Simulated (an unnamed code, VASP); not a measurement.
**FeGe in two plane-wave programs**

Aim: how closely do two programs agree when they are given the same cell, functional and k mesh?

Calculated with the unnamed code; plane waves, with VASP 6.6.1 beside it; single point at PBEsol.

The database entry behind the starting cell differs from later determinations by our own check (about 0.2 % short), so it need not match the best structure at ambient conditions.

## 1. The structure

The structure is cubic, space group P2_13 (No. 198). The conventional cell has a = 4.579 Å, b = 4.579 Å, c = 4.579 Å, α = 90.00°, β = 90.00°, γ = 90.00°. Nearest to Fe lie 7 Ge at 2.35 to 2.59 Å. Nearest to Ge lie 7 Fe at 2.35 to 2.59 Å. Farther neighbours are not listed.

Structure file:

```
Fe Ge
1.0
     4.57854    0.00000    0.00000
     0.00000    4.57854    0.00000
     0.00000    0.00000    4.57854
Fe Ge
4 4
Direct
  0.13465 0.13465 0.13465
  0.36535 0.86535 0.63465
  0.63465 0.36535 0.86535
  0.86535 0.63465 0.36535
  0.83871 0.83871 0.83871
  0.66129 0.16129 0.33871
  0.33871 0.66129 0.16129
  0.16129 0.33871 0.66129
```

## 2. VASP: single point, PBEsol

With cell and atoms fixed, the geometry can't cause a difference; cores, projectors, grids and the points listed under the comparison can.

Lines of VASP's logs that name or quote its potential files are left out.

INCAR

```
SYSTEM = FeGe
PREC = Accurate
ENCUT = 450
EDIFF = 1E-06
NELM = 100
ISMEAR = -5
SIGMA = 0.1
LREAL = .FALSE.
ALGO = Normal
GGA = PS
NBANDS = 73
ISPIN = 2
MAGMOM = 1 1 1 1 0 0 0 0
LASPH = .TRUE.
LMAXMIX = 4
LORBIT = 11
LWAVE = .FALSE.
LCHARG = .FALSE.
KPAR = 2
NEDOS = 2001
```

POSCAR

```
FeGe
1.0
    4.5785367359      0.0000000000      0.0000000000
    0.0000000000      4.5785367359      0.0000000000
    0.0000000000      0.0000000000      4.5785367359
Fe Ge
4 4
Direct
    0.1346509067      0.1346509067      0.1346509067
    0.3653490933      0.8653490933      0.6346509067
    0.6346509067      0.3653490933      0.8653490933
    0.8653490933      0.6346509067      0.3653490933
    0.8387119444      0.8387119444      0.8387119444
    0.6612880556      0.1612880556      0.3387119444
    0.3387119444      0.6612880556      0.1612880556
    0.1612880556      0.3387119444      0.6612880556
```

KPOINTS

```
Automatic mesh
0
Gamma
10 10 10
0 0 0
```

The projector-augmented-wave data sets are Fe and Ge_d (PBE family, release 64).

Command:

```bash
mpirun -np 2 vasp_std
```

Numbers of over 12 decimals in the logs are rounded to 6 here.

Output:

```text
[banner, memory and clock lines left out]
running    2 mpi-ranks, on    1 nodes
 distrk:  each k-point on    1 cores,    2 groups
 distr:  one band on    1 cores,    1 groups

 POSCAR found type information on POSCAR FeGe
 POSCAR found :  2 types and       8 ions
|                                                                             |
|               ----> ADVICE to this user running VASP <----                  |
|                                                                             |
|     You enforced a specific xc type in the INCAR file but a different       |
|     [... a line on the potential file left out ...]
|     I HOPE YOU KNOW WHAT YOU ARE DOING!                                     |
|                                                                             |

 LDA part: xc-table for (Slater+PW92), standard interpolation
 POSCAR, INCAR and KPOINTS ok, starting setup
 FFT: planning ... GRIDC
 FFT: planning ... GRID_SOFT
 FFT: planning ... GRID
 WAVECAR not read
 entering main loop
       N       E                     dE             d eps       ncg     rms          rms(c)
DAV:   1     0.901815419903E+03    0.90182E+03   -0.28461E+04 28554   0.300E+03
DAV:   2     0.129957319618E+03   -0.77186E+03   -0.69779E+03 22192   0.717E+02
DAV:   3    -0.489140649261E+02   -0.17887E+03   -0.16771E+03 22265   0.202E+02
DAV:   4    -0.630251837145E+02   -0.14111E+02   -0.13918E+02 25043   0.664E+01
DAV:   5    -0.632919438576E+02   -0.26676E+00   -0.26652E+00 24853   0.108E+01    0.274E+01
DAV:   6    -0.668086941259E+02   -0.35168E+01   -0.31801E+01 29774   0.608E+01    0.269E+01
DAV:   7    -0.572477709835E+02    0.95609E+01   -0.28679E+01 25670   0.478E+01    0.590E+00
DAV:   8    -0.569886068350E+02    0.25916E+00   -0.12048E+00 27991   0.586E+00    0.212E+00
DAV:   9    -0.569450649505E+02    0.43542E-01   -0.85647E-02 25384   0.193E+00    0.111E+00
DAV:  10    -0.569389067180E+02    0.61582E-02   -0.10458E-02 24639   0.577E-01    0.297E-01
DAV:  11    -0.569383205077E+02    0.58621E-03   -0.97840E-04 28885   0.165E-01    0.137E-01
DAV:  12    -0.569384918883E+02   -0.17138E-03   -0.16186E-04 27551   0.108E-01    0.770E-02
DAV:  13    -0.569388452473E+02   -0.35336E-03   -0.69095E-05 32384   0.621E-02    0.136E-01
DAV:  14    -0.569385326168E+02    0.31263E-03   -0.50174E-05 24010   0.706E-02    0.109E-01
DAV:  15    -0.569382114509E+02    0.32117E-03   -0.60095E-05 27828   0.646E-02    0.652E-02
DAV:  16    -0.569378574665E+02    0.35398E-03   -0.12064E-04 28147   0.912E-02    0.160E-02
DAV:  17    -0.569378207320E+02    0.36734E-04   -0.30095E-05 26162   0.244E-02    0.445E-03
DAV:  18    -0.569378086466E+02    0.12085E-04   -0.11652E-06 14215   0.683E-03    0.390E-03
DAV:  19    -0.569378178452E+02   -0.91985E-05   -0.30586E-07 11850   0.487E-03    0.201E-03
DAV:  20    -0.569378273895E+02   -0.95443E-05   -0.13637E-07 11710   0.308E-03    0.472E-04
DAV:  21    -0.569378287392E+02   -0.13497E-05   -0.78462E-08 11520   0.123E-03    0.472E-04
DAV:  22    -0.569378275062E+02    0.12329E-05   -0.65504E-09 11455   0.612E-04    0.159E-04
DAV:  23    -0.569378267918E+02    0.71438E-06   -0.14930E-09 11433   0.229E-04
   1 F= -.56937827E+02 E0= -.56937827E+02  d E =0.000000E+00  mag=     1.1516
|                                                                             |
|           W    W    AA    RRRRR   N    N  II  N    N   GGGG   !!!           |
|           W    W   A  A   R    R  NN   N  II  NN   N  G    G  !!!           |
|           W    W  A    A  R    R  N N  N  II  N N  N  G       !!!           |
|           W WW W  AAAAAA  RRRRR   N  N N  II  N  N N  G  GGG   !            |
|           WW  WW  A    A  R   R   N   NN  II  N   NN  G    G                |
|           W    W  A    A  R    R  N    N  II  N    N   GGGG   !!!           |
|                                                                             |
|     Tetrahedron method does not include variations of the Fermi             |
|     occupations, so forces and stress will be inaccurate. We suggest        |
|     using a different smearing scheme ISMEAR = 1 or 2 for metals in         |
|     relaxations.                                                            |
|                                                                             |
```

OUTCAR, selected parts (step 2):

```text
ion  position               nearest neighbor table
   1  0.135  0.135  0.135-   5 2.35   6 2.36   7 2.36   8 2.36   7 2.59   8 2.59   6 2.59   3 2.81
                             4 2.81   2 2.81   2 2.81   4 2.81   3 2.81
   2  0.365  0.865  0.635-   6 2.35   5 2.36   7 2.36   8 2.36   7 2.59   8 2.59   5 2.59   1 2.81
                             1 2.81   3 2.81   3 2.81   4 2.81   4 2.81
   3  0.635  0.365  0.865-   7 2.35   6 2.36   5 2.36   8 2.36   8 2.59   6 2.59   5 2.59   1 2.81
                             4 2.81   2 2.81   2 2.81   4 2.81   1 2.81
   4  0.865  0.635  0.365-   8 2.35   6 2.36   7 2.36   5 2.36   6 2.59   5 2.59   7 2.59   1 2.81
                             3 2.81   2 2.81   1 2.81   2 2.81   3 2.81
   5  0.839  0.839  0.839-   1 2.35   2 2.36   3 2.36   4 2.36   3 2.59   4 2.59   2 2.59   6 2.84
                             7 2.84   8 2.84   6 2.84   8 2.84   7 2.84
   6  0.661  0.161  0.339-   2 2.35   1 2.36   3 2.36   4 2.36   3 2.59   4 2.59   1 2.59   8 2.84
                             5 2.84   5 2.84   7 2.84   7 2.84   8 2.84
   7  0.339  0.661  0.161-   3 2.35   2 2.36   1 2.36   4 2.36   4 2.59   2 2.59   1 2.59   8 2.84
                             5 2.84   8 2.84   6 2.84   6 2.84   5 2.84
   8  0.161  0.339  0.661-   4 2.35   2 2.36   3 2.36   1 2.36   2 2.59   1 2.59   3 2.59   7 2.84
                             5 2.84   7 2.84   5 2.84   6 2.84   6 2.84

  LATTYP: Found a simple cubic cell.
 ALAT       =     4.5785367359

 Subroutine GETGRP returns: Found 12 space group operations
 (whereof  3 operations were pure point group operations)

The static configuration has the point symmetry C_3 .
 The point group associated with its full space group is T   .

 Found     76 irreducible k-points:

   k-points           NKPTS =     76   k-points in BZ     NKDIM =     76   number of bands    NBANDS=     73

   dimension x,y,z NGX =    32 NGY =   32 NGZ =   32
   dimension x,y,z NGXF=    64 NGYF=   64 NGZF=   64

   ENCUT  =  450.0 eV  33.07 Ry    5.75 a.u.   7.92  7.92  7.92*2*pi/ulx,y,z

   NELECT =      88.0000    total number of electrons

 k-points in reciprocal lattice and weights: Automatic mesh
   0.00000000  0.00000000  0.00000000       0.001
   0.10000000  0.00000000  0.00000000       0.006
   0.20000000  0.00000000  0.00000000       0.006
   0.30000000  0.00000000  0.00000000       0.006
   0.40000000  0.00000000  0.00000000       0.006
   0.50000000  0.00000000  0.00000000       0.003
   0.10000000  0.10000000  0.00000000       0.012
   0.20000000  0.10000000  0.00000000       0.012
  -0.10000000  0.20000000  0.00000000       0.012
[...]
0.50000000  0.50000000  0.40000000       0.006
   0.50000000  0.50000000  0.50000000       0.001

 average (electrostatic) potential at core
       1 -40.2150       2 -40.2150       3 -40.2150       4 -40.2150       5 -70.2654
       6 -70.2654       7 -70.2654       8 -70.2654

 E-fermi :   8.5722

 spin component 1
 k-point     1 :       0.0000    0.0000    0.0000
  band No.  band energies     occupation
    ...
     40       8.1792      1.00000
     41       8.1792      1.00000
     42       8.1792      1.00000
     43       8.3240      1.00000
     44       8.3240      1.00000
     45       8.8712      0.00000
     46       8.8712      0.00000
     47       8.8712      0.00000
     48      10.9026      0.00000
     49      10.9026      0.00000
    ...

 k-point     2 :       0.1000    0.0000    0.0000
  band No.  band energies     occupation
    ...
     40       8.0800      1.00000
     41       8.0908      1.00000
     42       8.3030      1.00000
     43       8.3142      1.00000
     44       8.3265      1.00000
     45       8.7445      0.00000
     46       8.8452      0.00000
     47       9.0799      0.00000
     48      10.5634      0.00000
     49      10.7766      0.00000
    ...

 k-point     3 :       0.2000    0.0000    0.0000
  band No.  band energies     occupation
    ...
     40       7.8716      1.00000
     41       8.0232      1.00000
     42       8.2479      1.00000
     43       8.3321      1.00000
     44       8.3800      1.00000
     45       8.6616     -0.01718
     46       8.7727      0.00000
     47       9.4843      0.00000
     48      10.2830      0.00000
     49      10.5470      0.00000
    ...

 k-point     4 :       0.3000    0.0000    0.0000
  band No.  band energies     occupation
    ...
     40       7.6397      1.00000
     41       7.9967      1.00000
     42       8.1783      1.00000
     43       8.3472      1.00000
     44       8.3505      1.00000
     45       8.6229     -0.07825
     46       8.6688      0.00000
     47       9.8495      0.00000
     48      10.1213      0.00000
     49      10.3320      0.00000
    ...

 k-point     5 :       0.4000    0.0000    0.0000
  band No.  band energies     occupation
    ...
     41       8.0088      1.00000
     42       8.1117      1.00000
     43       8.3335      1.00000
     44       8.3724      1.00000
     45       8.5639      0.90398
     46       8.5807      0.26280
     47       9.9118      0.00000
     48      10.0749      0.00000
     49      10.1415      0.00000
     50      10.2898      0.00000
    ...

 k-point     6 :       0.5000    0.0000    0.0000
  band No.  band energies     occupation
    ...
     42       8.0538      1.00000
     43       8.3630      1.00000
     44       8.3630      1.00000
     45       8.5341      1.00000
     46       8.5341      1.00682
     47       9.9889      0.00000
     48       9.9889      0.00000
     49      10.1269      0.00000
     50      10.1269      0.00000
     51      12.8644      0.00000
    ...

  Total        0.1820636      0.1820636      0.1820636      0.0000000      0.0000000     -0.0000000
  in kB        3.0391610      3.0391610      3.0391610      0.0000000      0.0000000     -0.0000000
  external PRESSURE =       3.0391610 kB  Pullay stress =       0.0000000 kB

  energy-cutoff  :      450.00
  volume of cell :       95.98
      direct lattice vectors                 reciprocal lattice vectors
     4.578536736  0.000000000  0.000000000     0.218410391  0.000000000  0.000000000
     0.000000000  4.578536736  0.000000000     0.000000000  0.218410391  0.000000000
     0.000000000  0.000000000  4.578536736     0.000000000  0.000000000  0.218410391

 POSITION                                       TOTAL-FORCE (eV/Angst)
 -----------------------------------------------------------------------------------
      0.61650      0.61650      0.61650         0.020223      0.020223      0.020223
      1.67276      3.96203      2.90577        -0.020223     -0.020223      0.020223
      2.90577      1.67276      3.96203         0.020223     -0.020223     -0.020223
      3.96203      2.90577      1.67276        -0.020223      0.020223     -0.020223
      3.84007      3.84007      3.84007         0.051319      0.051319      0.051319
      3.02773      0.73846      1.55081        -0.051319     -0.051319      0.051319
      1.55081      3.02773      0.73846         0.051319     -0.051319     -0.051319
      0.73846      1.55081      3.02773        -0.051319      0.051319     -0.051319
 -----------------------------------------------------------------------------------
    total drift:                               -0.000001     -0.000000     -0.000000

  FREE ENERGIE OF THE ION-ELECTRON SYSTEM (eV)
  ---------------------------------------------------
  free  energy   TOTEN  =       -56.9378267918 eV

  energy  without entropy=      -56.9378267918  energy(sigma->0) =      -56.93782679

 total charge
# of ion       s       p       d       tot
------------------------------------------
    1        0.401   0.554   6.543   7.498
    2        0.401   0.554   6.543   7.498
    3        0.401   0.554   6.543   7.498
    4        0.401   0.554   6.543   7.498
    5        1.113   1.296  10.150  12.559
    6        1.113   1.296  10.150  12.559
    7        1.113   1.296  10.150  12.559
    8        1.113   1.296  10.150  12.559
--------------------------------------------------
tot          6.056   7.399  66.772  80.228

 magnetization (x)
# of ion       s       p       d       tot
------------------------------------------
    1       -0.001  -0.002   0.322   0.319
    2       -0.001  -0.002   0.322   0.319
    3       -0.001  -0.002   0.322   0.319
    4       -0.001  -0.002   0.322   0.319
    5       -0.004  -0.018  -0.002  -0.023
    6       -0.004  -0.018  -0.002  -0.023
    7       -0.004  -0.018  -0.002  -0.023
    8       -0.004  -0.018  -0.002  -0.023
--------------------------------------------------
tot         -0.018  -0.077   1.279   1.184

[... 6 further parts left out ...]
```

With tetrahedra the forces and stress of a metal are not exact derivatives of the energy.

(Part 1 of 2 ends here.)

[Lines on the potential files, build, host, timing and source positions are cut from VASP's logs without a mark.]

[Logs are printed without paths, hosts, clocks, repeated set-up lines and the standing remarks that a program may print on its own settings, such as how far it seeks lower states.]

[Hosts, paths, dates, database ids (printed as entryN), source tags and the programs' standing remarks are cut or masked in the printed files.]
